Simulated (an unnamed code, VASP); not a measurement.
# GaN: VASP beside the unnamed code

One calculation is typed for both programs; each brings its own data sets. How far apart do they land? The cell is taken from a series of runs on this material, whose earlier steps may have relaxed, scaled, displaced or heated it; both programs get it as it stands.

Main program and level: unnamed code; plane waves, with VASP 6.6.1 beside it; PBE.

**1. Set-up**

Symmetry: I-4m2, No. 119, tetragonal system. Conventional cell: a = 3.195 Å, b = 3.195 Å, c = 4.640 Å, α = 90.00°, β = 90.00°, γ = 90.00°. N has 4 Ga at 1.97 Å nearest. Nearest to Ga lie 4 N at 1.97 Å. Farther neighbours and most contacts between anions are not listed.

Structure file:

```xyz
2
Lattice="0.0000 2.2594 2.3199 2.2594 0.0000 2.3199 2.2594 2.2594 0.0000" Properties=species:S:1:pos:R:3 pbc="T T T"
N     1.1297    1.1297    1.1600
Ga    0.0000    0.0000    0.0000
```

**2. VASP: zone-centre phonons, PBE**

Second derivatives magnify differences that forces hide, and they need a tight electronic threshold.

Lines of VASP's logs that name or quote its potential files are left out.

INCAR

```
SYSTEM = GaN
PREC = Accurate
ENCUT = 600
EDIFF = 1E-08
NELM = 120
ISMEAR = 0
SIGMA = 0.01
LREAL = .FALSE.
ALGO = Normal
GGA = PE
NBANDS = 15
LORBIT = 11
LWAVE = .FALSE.
LCHARG = .FALSE.
ISIF = 2
IBRION = 8
LEPSILON = .TRUE.
LASPH = .TRUE.
GGA_COMPAT = .FALSE.
EFERMI = MIDGAP
KPAR = 2
```

POSCAR

```
GaN
1.0
    0.0000000000      2.2594083441      2.3199023998
    2.2594083441      0.0000000000      2.3199023998
    2.2594083441      2.2594083441      0.0000000000
N Ga
1 1
Direct
    0.2500000000      0.2500000000      0.2500000000
    0.0000000000      0.0000000000      0.0000000000
```

KPOINTS

```
Automatic mesh
0
Gamma
16 16 16
0 0 0
```

PAW data sets: N and Ga_d (PBE family, release 64).

Run with:

```
$ mpirun -np 2 vasp_std
```

Numbers of over 12 decimals in the logs are rounded to 6 here.

The program printed:

```text
[banner, memory and clock lines left out]
running    2 mpi-ranks, on    1 nodes
 distrk:  each k-point on    1 cores,    2 groups
 distr:  one band on    1 cores,    1 groups

 POSCAR found type information on POSCAR N Ga
 POSCAR found :  2 types and       2 ions
 LDA part: xc-table for (Slater+PW92), standard interpolation
 POSCAR, INCAR and KPOINTS ok, starting setup
 FFT: planning ... GRIDC
 FFT: planning ... GRID_SOFT
 FFT: planning ... GRID
 WAVECAR not read
 entering main loop
       N       E                     dE             d eps       ncg     rms          rms(c)
DAV:   1     0.915249713088E+02    0.91525E+02   -0.10233E+04 11466   0.230E+03
DAV:   2    -0.693992469034E+01   -0.98465E+02   -0.91305E+02 12003   0.364E+02
DAV:   4    -0.140966652196E+02   -0.96566E-01   -0.96535E-01 13345   0.106E+01
DAV:   5    -0.140979768401E+02   -0.13116E-02   -0.13116E-02 12509   0.110E+00    0.759E+00
DAV:   6    -0.121520898624E+02    0.19459E+01   -0.52376E+00 15805   0.418E+01    0.268E+00
DAV:   7    -0.121577327461E+02   -0.56429E-02   -0.32076E-01 11534   0.725E+00    0.173E+00
DAV:   8    -0.121546117915E+02    0.31210E-02   -0.67976E-02 11723   0.363E+00    0.816E-01
DAV:   9    -0.121500381435E+02    0.45736E-02   -0.16054E-02 15875   0.295E+00    0.214E-01
DAV:  10    -0.121504210942E+02   -0.38295E-03   -0.15180E-03 11797   0.558E-01    0.102E-01
DAV:  11    -0.121503442029E+02    0.76891E-04   -0.26920E-04 15516   0.281E-01    0.826E-03
DAV:  12    -0.121503505154E+02   -0.63125E-05   -0.28338E-05 12119   0.655E-02    0.767E-03
DAV:  13    -0.121503503966E+02    0.11879E-06   -0.14363E-06 13523   0.124E-02    0.187E-03
DAV:  14    -0.121503503381E+02    0.58549E-07   -0.62990E-08 13748   0.282E-03    0.652E-04
DAV:  15    -0.121503503345E+02    0.35457E-08   -0.39271E-09  9897   0.624E-04
   1 F= -.12150350E+02 E0= -.12150350E+02  d E =0.000000E+00
 Linear response reoptimize wavefunctions to high precision
DAV:   1    -0.121503503436E+02   -0.90131E-08   -0.39841E-10  8273   0.305E-04
DAV:   2    -0.121503503436E+02   -0.72760E-11   -0.12937E-10  6740   0.127E-04
 Linear response G [H, r] |phi>, progress :
  Direction:   1
       N       E                     dE             d eps       ncg     rms
 LRF_COMMUTATOR internal error: the vector H(1)-e(1) S(1) |phi(0)> is not orthog
 onal to |phi(0)> (1.000824216055296E-004,-8.035239140724570E-015)
 LRF_COMMUTATOR internal error: the vector H(1)-e(1) S(1) |phi(0)> is not orthog
 onal to |phi(0)> (-1.058685349422106E-004,1.471045507628332E-014)
 LRF_COMMUTATOR internal error: the vector H(1)-e(1) S(1) |phi(0)> is not orthog
 onal to |phi(0)> (1.099936498743515E-004,-2.648228858426194E-014)
 LRF_COMMUTATOR internal error: the vector H(1)-e(1) S(1) |phi(0)> is not orthog
 onal to |phi(0)> (1.208077785780550E-004,-6.949302244763089E-015)
 LRF_COMMUTATOR internal error: the vector H(1)-e(1) S(1) |phi(0)> is not orthog
 onal to |phi(0)> (1.231524273428534E-004,-1.233735336114705E-014)
 LRF_COMMUTATOR internal error: the vector H(1)-e(1) S(1) |phi(0)> is not orthog
 onal to |phi(0)> (1.147895872092575E-004,-1.496025525682398E-014)
 LRF_COMMUTATOR internal error: the vector H(1)-e(1) S(1) |phi(0)> is not orthog
 onal to |phi(0)> (1.159671597841449E-004,-1.268082860939046E-015)
 LRF_COMMUTATOR internal error: the vector H(1)-e(1) S(1) |phi(0)> is not orthog
 onal to |phi(0)> (1.089284620616054E-004,7.741723928589295E-014)
 LRF_COMMUTATOR internal error: the vector H(1)-e(1) S(1) |phi(0)> is not orthog
 onal to |phi(0)> (1.047941160836618E-004,-9.187095528773170E-015)
 LRF_COMMUTATOR internal error: the vector H(1)-e(1) S(1) |phi(0)> is not orthog
 onal to |phi(0)> (-1.002802167140437E-004,8.881784197001252E-016)
 LRF_COMMUTATOR internal error: the vector H(1)-e(1) S(1) |phi(0)> is not orthog
 onal to |phi(0)> (1.201026034101937E-004,-4.406197628981090E-015)
 LRF_COMMUTATOR internal error: the vector H(1)-e(1) S(1) |phi(0)> is not orthog
 onal to |phi(0)> (1.616018107127668E-004,-3.200911757872404E-014)
 LRF_COMMUTATOR internal error: the vector H(1)-e(1) S(1) |phi(0)> is not orthog
 onal to |phi(0)> (1.532612793482963E-004,-3.253647351542099E-014)
 LRF_COMMUTATOR internal error: the vector H(1)-e(1) S(1) |phi(0)> is not orthog
 onal to |phi(0)> (1.332470971684430E-004,-7.355227538141662E-015)
 LRF_COMMUTATOR internal error: the vector H(1)-e(1) S(1) |phi(0)> is not orthog
 onal to |phi(0)> (1.106695292083237E-004,-6.245004513516506E-015)
 LRF_COMMUTATOR internal error: the vector H(1)-e(1) S(1) |phi(0)> is not orthog
 onal to |phi(0)> (-1.014625483986009E-004,-1.665334536937735E-015)
 LRF_COMMUTATOR internal error: the vector H(1)-e(1) S(1) |phi(0)> is not orthog
 onal to |phi(0)> (1.173782839298809E-004,1.007527394847330E-014)
 LRF_COMMUTATOR internal error: the vector H(1)-e(1) S(1) |phi(0)> is not orthog
 onal to |phi(0)> (-1.039035667138796E-004,-9.339751194659129E-015)
 LRF_COMMUTATOR internal error: the vector H(1)-e(1) S(1) |phi(0)> is not orthog
[...]
RMM:   2    -0.344320842933E+00   -0.28872E+00   -0.33129E-02 68063   0.154E+00    0.914E-01
RMM:   3    -0.344246357456E+00    0.74485E-04   -0.48216E-03 67710   0.569E-01    0.540E-01
RMM:   4    -0.364203438793E+00   -0.19957E-01   -0.39611E-03 66566   0.576E-01    0.418E-02
RMM:   5    -0.364515564771E+00   -0.31213E-03   -0.18821E-04 69739   0.124E-01    0.313E-02
[...]
RMM:   8    -0.367508169740E+00    0.17598E-04   -0.56093E-07 38689   0.480E-03    0.523E-04
RMM:   9    -0.367528271552E+00   -0.20102E-04   -0.56997E-08 39572   0.126E-03    0.135E-04
RMM:  10    -0.367526041775E+00    0.22298E-05   -0.43089E-08 39382   0.443E-04    0.599E-05
RMM:  11    -0.367524476499E+00    0.15653E-05   -0.11060E-08 35566   0.143E-04    0.195E-05
RMM:  12    -0.367524902179E+00   -0.42568E-06    0.10464E-09 17370   0.554E-05    0.323E-06
 change of polarisation eV/A/(eV/A) component  3 :     0.194     0.009     0.679
 dielectric tensor                  component  3 :     1.485     0.067     6.186
 Linear response DOF=           4
 Linear response progress:
  Degree of freedom:   1/  4
       N       E                     dE             d eps       ncg     rms          rms(c)
RMM:   1    -0.235526641211E+00   -0.23553E+00    0.13251E-01 78652   0.382E+00
RMM:   2    -0.229983354068E+00    0.55433E-02   -0.85968E-03 58409   0.102E+00    0.133E-01
RMM:   3    -0.231180625417E+00   -0.11973E-02   -0.12962E-03 64746   0.313E-01    0.672E-02
RMM:   4    -0.232527509843E+00   -0.13469E-02   -0.30982E-04 62427   0.130E-01    0.188E-02
RMM:   5    -0.232678593463E+00   -0.15108E-03   -0.16111E-05 66382   0.392E-02    0.408E-03
RMM:   6    -0.232592716490E+00    0.85877E-04   -0.11803E-06 62579   0.102E-02    0.168E-03
RMM:   7    -0.232568053795E+00    0.24663E-04   -0.10478E-07 66069   0.308E-03    0.815E-05
RMM:   8    -0.232569384530E+00   -0.13307E-05   -0.14649E-08 65128   0.711E-04    0.431E-05
RMM:   9    -0.232569046987E+00    0.33754E-06   -0.96256E-09 65525   0.238E-04    0.550E-06
RMM:  10    -0.232568974677E+00    0.72310E-07   -0.86063E-09 66767   0.920E-05    0.353E-06
RMM:  11    -0.232569021445E+00   -0.46768E-07   -0.84722E-09 66225   0.504E-05    0.447E-07
RMM:  12    -0.232569022306E+00   -0.86039E-09   -0.82926E-09 58260   0.368E-05    0.370E-07
 first order change of Fermi-energy   0.99830E-04
 force on displaced ion       1 direction 1 : -10.955  -0.000   0.000
 Born effective charge ion    1 direction 1 :  -2.669   0.000   0.000
 Linear response progress:
  Degree of freedom:   2/  4
       N       E                     dE             d eps       ncg     rms          rms(c)
RMM:   1    -0.235420748582E+00   -0.23542E+00    0.13705E-01 43744   0.386E+00
RMM:   2    -0.229807823835E+00    0.56129E-02   -0.86731E-03 32823   0.101E+00    0.134E-01
RMM:   3    -0.230995665036E+00   -0.11878E-02   -0.13146E-03 36462   0.313E-01    0.676E-02
RMM:   4    -0.232340221002E+00   -0.13446E-02   -0.32726E-04 35260   0.132E-01    0.186E-02
RMM:   5    -0.232478194406E+00   -0.13797E-03   -0.16194E-05 37602   0.395E-02    0.384E-03
RMM:   6    -0.232396527390E+00    0.81667E-04   -0.12282E-06 35504   0.102E-02    0.163E-03
RMM:   7    -0.232373015492E+00    0.23512E-04   -0.11421E-07 37371   0.304E-03    0.935E-05
RMM:   8    -0.232374228441E+00   -0.12129E-05   -0.16203E-08 36777   0.708E-04    0.456E-05
RMM:   9    -0.232373855439E+00    0.37300E-06   -0.96526E-09 37105   0.236E-04    0.835E-06
RMM:  10    -0.232373772728E+00    0.82710E-07   -0.90143E-09 37434   0.908E-05    0.362E-06
RMM:  11    -0.232373809381E+00   -0.36652E-07   -0.90064E-09 37449   0.476E-05    0.969E-07
RMM:  12    -0.232373820748E+00   -0.11368E-07   -0.89774E-09 35699   0.338E-05    0.276E-07
RMM:  13    -0.232373820681E+00    0.67147E-10   -0.89617E-09 26051   0.294E-05    0.209E-07
 first order change of Fermi-energy   0.97735E+00
 force on displaced ion       1 direction 3 :   0.000   0.000 -11.229
 Born effective charge ion    1 direction 3 :   0.000   0.000  -2.721
 Linear response progress:
  Degree of freedom:   3/  4
       N       E                     dE             d eps       ncg     rms          rms(c)
RMM:   1    -0.160632506419E+00   -0.16063E+00    0.21581E-01 42125   0.871E+00
RMM:   2    -0.159126716222E+00    0.15058E-02   -0.31926E-02 64883   0.166E+00    0.523E-02
RMM:   3    -0.159265613949E+00   -0.13890E-03   -0.22911E-03 65669   0.399E-01    0.323E-02
RMM:   4    -0.158847392250E+00    0.41822E-03   -0.17320E-04 68660   0.122E-01    0.341E-03
RMM:   5    -0.158854238646E+00   -0.68464E-05   -0.15519E-05 71336   0.365E-02    0.214E-03
RMM:   6    -0.158858249558E+00   -0.40109E-05   -0.13151E-06 69946   0.125E-02    0.387E-04
RMM:   7    -0.158858829907E+00   -0.58035E-06   -0.43231E-07 72555   0.435E-03    0.328E-04
RMM:   8    -0.158860323169E+00   -0.14933E-05   -0.43474E-08 69149   0.171E-03    0.534E-05
RMM:   9    -0.158860376495E+00   -0.53326E-07   -0.57556E-08 72359   0.637E-04    0.190E-05
RMM:  10    -0.158860465295E+00   -0.88800E-07   -0.23433E-08 71758   0.269E-04    0.307E-06
RMM:  11    -0.158860474870E+00   -0.95748E-08   -0.39901E-08 71633   0.120E-04    0.257E-06
 first order change of Fermi-energy  -0.26128E-04
 force on displaced ion       2 direction 1 : -10.945  -0.000   0.000
 Born effective charge ion    2 direction 1 :   2.669   0.000   0.000
 Linear response progress:
  Degree of freedom:   4/  4
       N       E                     dE             d eps       ncg     rms          rms(c)
RMM:   1    -0.161129007200E+00   -0.16113E+00    0.19459E-01 23805   0.860E+00
RMM:   2    -0.159376640190E+00    0.17524E-02   -0.31217E-02 36318   0.163E+00    0.528E-02
RMM:   3    -0.159497745900E+00   -0.12111E-03   -0.24754E-03 37005   0.403E-01    0.327E-02
RMM:   4    -0.159088192045E+00    0.40955E-03   -0.19056E-04 38416   0.121E-01    0.355E-03
RMM:   5    -0.159095915389E+00   -0.77233E-05   -0.13928E-05 40183   0.356E-02    0.220E-03
RMM:   6    -0.159099941130E+00   -0.40257E-05   -0.15706E-06 39166   0.121E-02    0.406E-04
RMM:   7    -0.159100580387E+00   -0.63926E-06   -0.25033E-07 40737   0.414E-03    0.335E-04
RMM:   8    -0.159102273286E+00   -0.16929E-05   -0.45097E-08 38647   0.163E-03    0.470E-05
RMM:   9    -0.159102330353E+00   -0.57066E-07   -0.10251E-08 40718   0.596E-04    0.165E-05
RMM:  10    -0.159102383657E+00   -0.53304E-07   -0.94698E-09 40196   0.248E-04    0.312E-06
RMM:  11    -0.159102394129E+00   -0.10472E-07   -0.55803E-08 40047   0.110E-04    0.246E-06
RMM:  12    -0.159102378994E+00    0.15135E-07   -0.36033E-08 39597   0.632E-05    0.656E-07
RMM:  13    -0.159102380025E+00   -0.10310E-08   -0.27530E-08 38377   0.436E-05    0.327E-07
 first order change of Fermi-energy  -0.97604E+00
 force on displaced ion       2 direction 3 :  -0.000  -0.000 -11.202
 Born effective charge ion    2 direction 3 :   0.000   0.000   2.721
 Born effective charges drift removed
 Linear response finished
```

Parts of OUTCAR (step 2):

```text
ion  position               nearest neighbor table
   1  0.250  0.250  0.250-   2 1.97   2 1.97   2 1.97   2 1.97
   2  0.000  0.000  0.000-   1 1.97   1 1.97   1 1.97   1 1.97

  LATTYP: Found a body centered tetragonal cell.
 ALAT       =     3.1952859232
 C/A-ratio  =     1.4520781273

 Subroutine GETGRP returns: Found  8 space group operations
 (whereof  8 operations were pure point group operations)

The static configuration has the point symmetry D_2d.

 Found    349 irreducible k-points:

   k-points           NKPTS =    349   k-points in BZ     NKDIM =    349   number of bands    NBANDS=     15

   dimension x,y,z NGX =    28 NGY =   28 NGZ =   28
   dimension x,y,z NGXF=    56 NGYF=   56 NGZF=   56

   ENCUT  =  600.0 eV  44.10 Ry    6.64 a.u.   6.47  6.47  6.38*2*pi/ulx,y,z

   NELECT =      18.0000    total number of electrons

 k-points in reciprocal lattice and weights: Automatic mesh
   0.00000000  0.00000000  0.00000000       0.000
   0.06250000 -0.00000000  0.00000000       0.002
   0.12500000 -0.00000000  0.00000000       0.002
   0.18750000 -0.00000000  0.00000000       0.002
   0.25000000 -0.00000000  0.00000000       0.002
   0.31250000 -0.00000000  0.00000000       0.002
   0.37500000 -0.00000000  0.00000000       0.002
   0.43750000 -0.00000000  0.00000000       0.002
   0.50000000 -0.00000000  0.00000000       0.001
[...]
-0.31250000  0.18750000  0.50000000       0.001
  -0.25000000  0.25000000  0.50000000       0.000

 average (electrostatic) potential at core
       1 -62.4343       2 -63.8990

  Total       -0.0122715     -0.0122715     -0.5216671      0.0000000     -0.0000000      0.0000000
  in kB       -0.8300813     -0.8300813    -35.2870078      0.0000000     -0.0000000      0.0000000
  external PRESSURE =     -12.3157235 kB  Pullay stress =       0.0000000 kB

  energy-cutoff  :      600.00
  volume of cell :       23.69
      direct lattice vectors                 reciprocal lattice vectors
     0.000000000  2.259408344  2.319902400    -0.221296872  0.221296872  0.215526308
     2.259408344  0.000000000  2.319902400     0.221296872 -0.221296872  0.215526308
     2.259408344  2.259408344  0.000000000     0.221296872  0.221296872 -0.215526308

 POSITION                                       TOTAL-FORCE (eV/Angst)
 -----------------------------------------------------------------------------------
      1.12970      1.12970      1.15995         0.000000      0.000000      0.000000
      0.00000      0.00000      0.00000        -0.000000     -0.000000     -0.000000
 -----------------------------------------------------------------------------------
    total drift:                               -0.000000     -0.000000      0.000001

 MACROSCOPIC STATIC DIELECTRIC TENSOR (including local field effects in DFT)
 ------------------------------------------------------
           6.154636    -0.000000     0.000000
          -0.000000     6.154636     0.000000
           0.000000    -0.000000     6.186160
 ------------------------------------------------------

 PIEZOELECTRIC TENSOR (including local field effects)  for field in x, y, z        (C/m^2)
          XX          YY          ZZ          XY          YZ          ZX
  --------------------------------------------------------------------------------
  x     0.00000     0.00000    -0.00000     0.00000    -1.04625     0.00000
  y     0.00000     0.00000    -0.00000     0.00000     0.00000    -1.04625
  z     0.00000     0.00000     0.00000    -1.01610     0.00000     0.00000

 BORN EFFECTIVE CHARGES (including local field effects) (in |e|, cummulative output)
 ---------------------------------------------------------------------------------
 ion    1
    1    -2.66887     0.00000    -0.00000
    2     0.00000    -2.66887    -0.00000
    3     0.00000     0.00000    -2.72145
 ion    2
    1     2.66887     0.00000     0.00000
    2     0.00000     2.66887     0.00000
    3     0.00000     0.00000     2.72145

 Eigenvectors and eigenvalues of the dynamical matrix
 ----------------------------------------------------

   1 f  =   15.338887 THz    96.377067 2PiTHz  511.650185 cm-1    63.436509 meV
             X         Y         Z           dx          dy          dz
      1.129704  1.129704  1.159951     0.000000    0.000000    0.912747
      0.000000  0.000000  0.000000     0.000000    0.000000   -0.408525

   2 f  =   15.152580 THz    95.206469 2PiTHz  505.435668 cm-1    62.666008 meV
             X         Y         Z           dx          dy          dz
      1.129704  1.129704  1.159951     0.912637    0.000000    0.000000
      0.000000  0.000000  0.000000    -0.408772    0.000000    0.000000

   3 f  =   15.152580 THz    95.206469 2PiTHz  505.435668 cm-1    62.666008 meV
             X         Y         Z           dx          dy          dz
      1.129704  1.129704  1.159951     0.000000    0.912637    0.000000
      0.000000  0.000000  0.000000     0.000000   -0.408772    0.000000

   4 f/i=    0.002719 THz     0.017081 2PiTHz    0.090683 cm-1     0.011243 meV
             X         Y         Z           dx          dy          dz
      1.129704  1.129704  1.159951    -0.408772    0.000000    0.000000
      0.000000  0.000000  0.000000    -0.912637    0.000000    0.000000

   5 f/i=    0.002719 THz     0.017081 2PiTHz    0.090683 cm-1     0.011243 meV
             X         Y         Z           dx          dy          dz
      1.129704  1.129704  1.159951     0.000000   -0.408772    0.000000
      0.000000  0.000000  0.000000     0.000000   -0.912637    0.000000

   6 f/i=    0.006894 THz     0.043318 2PiTHz    0.229966 cm-1     0.028512 meV
             X         Y         Z           dx          dy          dz
      1.129704  1.129704  1.159951     0.000000    0.000000   -0.408525
      0.000000  0.000000  0.000000     0.000000    0.000000   -0.912747

 MACROSCOPIC STATIC DIELECTRIC TENSOR IONIC CONTRIBUTION
 ------------------------------------------------------
           4.969520     0.000000     0.000000
           0.000000     4.969520     0.000000
           0.000000     0.000000     5.044911
 ------------------------------------------------------

 ELASTIC MODULI CONTR FROM IONIC RELAXATION (kBar)
 Direction    XX          YY          ZZ          XY          YZ          ZX
 --------------------------------------------------------------------------------
 XX           0.0000      0.0000      0.0000      0.0000      0.0000      0.0000
 YY           0.0000      0.0000      0.0000      0.0000      0.0000      0.0000
 ZZ           0.0000      0.0000      0.0000      0.0000      0.0000      0.0000
 XY           0.0000      0.0000      0.0000   -261.1030      0.0000      0.0000
 YZ           0.0000      0.0000      0.0000      0.0000   -249.8857      0.0000
 ZX           0.0000      0.0000      0.0000      0.0000      0.0000   -237.2819
 --------------------------------------------------------------------------------

 PIEZOELECTRIC TENSOR IONIC CONTR  for field in x, y, z        (C/m^2)
          XX          YY          ZZ          XY          YZ          ZX
  --------------------------------------------------------------------------------
  x     0.00000     0.00000     0.00000     0.00000     1.04858     0.00000
  y     0.00000     0.00000     0.00000     0.00000     0.00000     1.02179
  z     0.00000     0.00000     0.00000     1.07995     0.00000     0.00000
```

(Part 1 of 2 ends here.)

[Lines on the potential files, build, host, timing and source positions are cut from VASP's logs without a mark.]

[Logs are printed without paths, hosts, clocks, repeated set-up lines and the standing remarks that a program may print on its own settings, such as how far it seeks lower states.]

[Hosts, paths, dates, database ids (printed as entryN), source tags and the programs' standing remarks are cut or masked in the printed files.]

[VASP runs that did not converge can be left out without a line of their own.]
